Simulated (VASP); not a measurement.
# CdS (P6_3mc) in VASP: settings compared, part 2 of 2

VASP 6.6.1. The steps go on from the part before.

## Step 3: Single point, PBE+D3(BJ)

Input file INCAR:

```
SYSTEM = CdS
PREC = Accurate ; ENCUT = 500
EDIFF = 1E-6 ; ISMEAR = 0
SIGMA = 0.05 ; LREAL = .FALSE.
LASPH = .TRUE. ; NELM = 120
ALGO = Normal ; ISIF = 2
LWAVE = .FALSE. ; LCHARG = .FALSE.
GGA = PE ; IVDW = 12
NBANDS = 26 ; GGA_COMPAT = .FALSE.
```

Input file KPOINTS:

```
regular mesh
0
G
  6 6 4
  0 0 0
```

Input file POSCAR:

```
CdS
1.0
    4.1439852007      0.0000000000      0.0000000000
   -2.0719926003      3.5887964567      0.0000000000
    0.0000000000      0.0000000000      6.7191125289
Cd S
2 2
Direct
    0.3333333333      0.6666666667      0.0038915077
    0.6666666667      0.3333333333      0.5038915077
    0.3333333333      0.6666666667      0.3811084923
    0.6666666667      0.3333333333      0.8811084923
```

Potentials or basis: VASP PAW PBE potentials, release 64 (Cd, S).

Run with:

```bash
$ cat potpaw_PBE.64/Cd/POTCAR potpaw_PBE.64/S/POTCAR > POTCAR
$ mpirun -np 1 vasp_std > vasp.out
```

OUTCAR:

```text
SYSTEM = CdS
   PREC = Accurate
   ENCUT = 500
   EDIFF = 1E-6
   ISMEAR = 0
   LREAL = .FALSE.
   LASPH = .TRUE.
   NELM = 120
   ISIF = 2
   GGA = PE
   IVDW = 12
 IVDW          = 12

 ion  position               nearest neighbor table
   1  0.333  0.667  0.004-   4 2.53   4 2.53   4 2.53   3 2.53
   2  0.667  0.333  0.504-   3 2.53   3 2.53   3 2.53   4 2.53
   3  0.333  0.667  0.381-   2 2.53   2 2.53   2 2.53   1 2.53
   4  0.667  0.333  0.881-   1 2.53   1 2.53   1 2.53   2 2.53

  LATTYP: Found a hexagonal cell.
 ALAT       =     4.1439852007
 C/A-ratio  =     1.6214132540

  Lattice vectors:

 A1 = (   4.1439852007,   0.0000000000,   0.0000000000)
 A2 = (  -2.0719926003,   3.5887964567,   0.0000000000)
 A3 = (   0.0000000000,   0.0000000000,   6.7191125289)

Analysis of symmetry for initial positions (statically):
=====================================================================
 Subroutine PRICEL returns:
 Original cell was already a primitive cell.

 Routine SETGRP: Setting up the symmetry group for a
 hexagonal supercell.

 Subroutine GETGRP returns: Found 12 space group operations
 (whereof  6 operations were pure point group operations)
 out of a pool of 24 trial point group operations.

The static configuration has the point symmetry C_3v.
 The point group associated with its full space group is C_6v.

Analysis of symmetry for dynamics (positions and initial velocities):
=====================================================================
 Subroutine PRICEL returns:
 Original cell was already a primitive cell.

 Routine SETGRP: Setting up the symmetry group for a
 hexagonal supercell.

 Subroutine GETGRP returns: Found 12 space group operations
 (whereof  6 operations were pure point group operations)
 out of a pool of 24 trial point group operations.

The dynamic configuration has the point symmetry C_3v.
 The point group associated with its full space group is C_6v.

 Subroutine INISYM returns: Found 12 space group operations
[... 116 lines left out ...]
     AMIX     =   0.40;   BMIX     =  1.00
     AMIX_MAG =   1.60;   BMIX_MAG =  1.00
  volume/ion in A,a.u.               =      24.98       168.58
  Fermi-wavevector in a.u.,A,eV,Ry     =   1.164884  2.201312 18.462490  1.356955
  Thomas-Fermi vector in A             =   2.301417
   LORBIT       =      0    0 simple, 1 ext, 2 COOP (PROOUT), +10 PAW based schemes
   GGA     = PE    functional components
   LHFCALC =     F    Hartree Fock is set to
   AEXX    =    0.0000 exact exchange contribution
   IVDW    =    12    specifies the selected vdW correction
   LEPSILON=     F    determine dielectric tensor
   LRPA    =     F    only Hartree local field effects (RPA)
 non-spin polarized calculation
 Gauss-broadening in eV      SIGMA  =   0.05
  energy-cutoff  :      500.00
  volume of cell :       99.93
 maximum number of plane-waves:      2559
   NGX = 15   NGY = 15   NGZ = 25

 number of electron      35.9999993 magnetization

 Free energy of the ion-electron system (eV)
  ---------------------------------------------------
  ext. energy  EPLUGINS =         0.00000000
  ---------------------------------------------------
  free energy    TOTEN  =       -12.25723804 eV

  energy without entropy =      -12.25723804  energy(sigma->0) =      -12.25723804

 E-fermi :   1.4805     XC(G=0):  -9.1105

 val. band max:        1.2499142836   @ k =   0.0000   0.0000   0.0000
 cond. band min:       2.4672581027   @ k =   0.0000   0.0000   0.0000
 fundamental gap:      1.2173438191
 Fermi energy:         1.4804697532

 k-point     1 :       0.0000    0.0000    0.0000
  band No.  band energies     occupation
      1     -11.0768      2.00000
      2     -10.6489      2.00000
      3      -6.4280      2.00000
      4      -6.4228      2.00000
      5      -6.4228      2.00000
      6      -6.3395      2.00000
[... 598 lines left out ...]
     25      10.5959      0.00000
     26      10.5959      0.00000

------------------------ aborting loop because EDIFF is reached ----------------------------------------

 Edisp (eV)   -1.21667

 E8    (eV) :    -0.4959

  FORCE on cell =-STRESS in cart. coord.  units (eV):
  Direction    XX          YY          ZZ          XY          YZ          ZX
  --------------------------------------------------------------------------------------
  -------------------------------------------------------------------------------------
  Total       0.31308     0.31308     0.45505     0.00000     0.00000    -0.00000
  in kB       5.01978     5.01978     7.29607     0.00000     0.00000    -0.00000
  external pressure =        5.78 kB  Pullay stress =        0.00 kB

 VOLUME and BASIS-vectors are now :
 -----------------------------------------------------------------------------
  energy-cutoff  :      500.00
  volume of cell :       99.93
      direct lattice vectors                 reciprocal lattice vectors
     4.143985201  0.000000000  0.000000000     0.241313603  0.139322474  0.000000000
    -2.071992600  3.588796457  0.000000000     0.000000000  0.278644947  0.000000000
     0.000000000  0.000000000  6.719112529     0.000000000  0.000000000  0.148829179

 POSITION                                       TOTAL-FORCE (eV/Angst)
 -----------------------------------------------------------------------------------
     -0.00000      2.39253      0.02615        -0.000000      0.000000     -0.001254
      2.07199      1.19627      3.38570         0.000000     -0.000000     -0.001254
     -0.00000      2.39253      2.56071         0.000000     -0.000000      0.001254
      2.07199      1.19627      5.92027         0.000000      0.000000      0.001254
 -----------------------------------------------------------------------------------
    total drift:                               -0.000000     -0.000000      0.000607

  FREE ENERGIE OF THE ION-ELECTRON SYSTEM (eV)
  ---------------------------------------------------
  free  energy   TOTEN  =       -13.4739088188 eV

  energy  without entropy=      -13.4739088188  energy(sigma->0) =      -13.47390882
```

stdout:

```text
POSCAR found type information on POSCAR CdS
 POSCAR found :  2 types and       4 ions
 scaLAPACK will be used
 LDA part: xc-table for (Slater+PW92), standard interpolation
 POSCAR, INCAR and KPOINTS ok, starting setup
 FFT: planning ... GRIDC
 FFT: planning ... GRID_SOFT
 FFT: planning ... GRID
 WAVECAR not read
 entering main loop
```

Wall time 44 s (1 thread of Intel Xeon 8481C, shared host); peak memory 0.22 GiB.

Results:

```yaml
Free_energy: -13.4739 eV
Pressure: 0.6 GPa
Band_gap_on_the_k_mesh: 1.22 eV
Dispersion_energy_per_atom: -0.304 eV
```

## Step 4: Single point, LDA

Input file INCAR:

```
SYSTEM = CdS
ALGO = Normal
EDIFF = 1E-6
ENCUT = 500
GGA = CA
GGA_COMPAT = .FALSE.
ISIF = 2
ISMEAR = 0
ISYM = 0
LASPH = .TRUE.
LCHARG = .TRUE.
LELF = .TRUE.
LREAL = .FALSE.
LVHAR = .TRUE.
LWAVE = .FALSE.
NBANDS = 26
NELM = 120
PREC = Accurate
SIGMA = 0.05
```

Input file KPOINTS:

```
Automatic mesh
0
Gamma
  6 6 4
  0.5 0.5 0.5
```

POSCAR is that of step 3.

Potentials or basis: VASP PAW LDA potentials, release 64 (Cd, S).

Run with:

```bash
$ cat potpaw_LDA.64/Cd/POTCAR potpaw_LDA.64/S/POTCAR > POTCAR
$ mpirun -np 1 vasp_std > vasp.out
```

Run time: 5.6 min. Hardware: 1 thread of Intel Xeon 8481C, shared host; peak memory 0.5 GiB.

The run converged. Its results:

| Property | Result |
| --- | --- |
| Free energy | -14.7920 eV |
| Pressure | -2.3 GPa |
| Band gap on the k mesh | 1.76 eV |

Forces in eV/Å, atoms in the order of the input:
```
Cd   0.000  0.000 -0.002
Cd   0.000  0.000 -0.002
S    0.000  0.000  0.002
S    0.000  0.000  0.002
```

Stress tensor (GPa, compression positive):
```
-2.39  0.00  0.00
 0.00 -2.39  0.00
 0.00  0.00 -2.12
```

Levels at points of the mesh, in eV from the valence-band top:
```tsv
k point	band 14	band 15	band 16	band 17	band 18	band 19	band 20	band 21	band 22	band 23
(0.08, 0.08, 0.12)	-1.41	-1.19	-0.87	-0.16	-0.13	2.22	3.41	5.79	6.42	6.80
```

Caveat: a shifted mesh leaves out Γ, where band edges can lie.

## Step 5: The runs side by side

| level | potentials or basis | cell | k mesh | gap on the mesh (eV) | pressure (GPa) |
| --- | --- | --- | --- | --- | --- |
| PBE | VASP PAW PBE potentials, release 64 (Cd, S) | a = 4.135, b = 4.135, c = 6.749 Å, angles 90.0, 90.0, 120.0°, 4 atoms, atomic positions A | 6 × 6 × 4 | 1.23 | 2.9 |
| PBE+D3(BJ) | VASP PAW PBE potentials, release 64 (Cd, S) | a = 4.144, b = 4.144, c = 6.719 Å, angles 90.0, 90.0, 120.0°, 4 atoms, atomic positions B | 6 × 6 × 4 | 1.22 | 0.6 |
| LDA | VASP PAW LDA potentials, release 64 (Cd, S) | a = 4.144, b = 4.144, c = 6.719 Å, angles 90.0, 90.0, 120.0°, 4 atoms, atomic positions B | 6 × 6 × 4, shifted | 1.76 | -2.3 |

Alike in all rows: task single point; no spin polarisation; cutoff (eV) 500; smearing gaussian 0.05 eV.

Caveats: a shifted mesh leaves out Γ, where band edges can lie (at least some runs).

Total energies depend on the potentials used, so only differences within one code and one set of settings carry meaning.

## Step 6: Comparison with measurements

Step 3. Measured gap of CdS: 2.5809 eV (quoted in “Isotope dependence of band-gap energy”, 2008, arxiv:0807.2152). This calculation gives 1.22 eV (-1.36 eV). So large a miss can be the level of theory's own, or it may mean another phase, state or a wrong row. Spin-orbit coupling on Cd is left out. The value is that of PBE+D3(BJ), without temperature or zero-point motion. Semilocal functionals fall short of measured gaps as a rule.
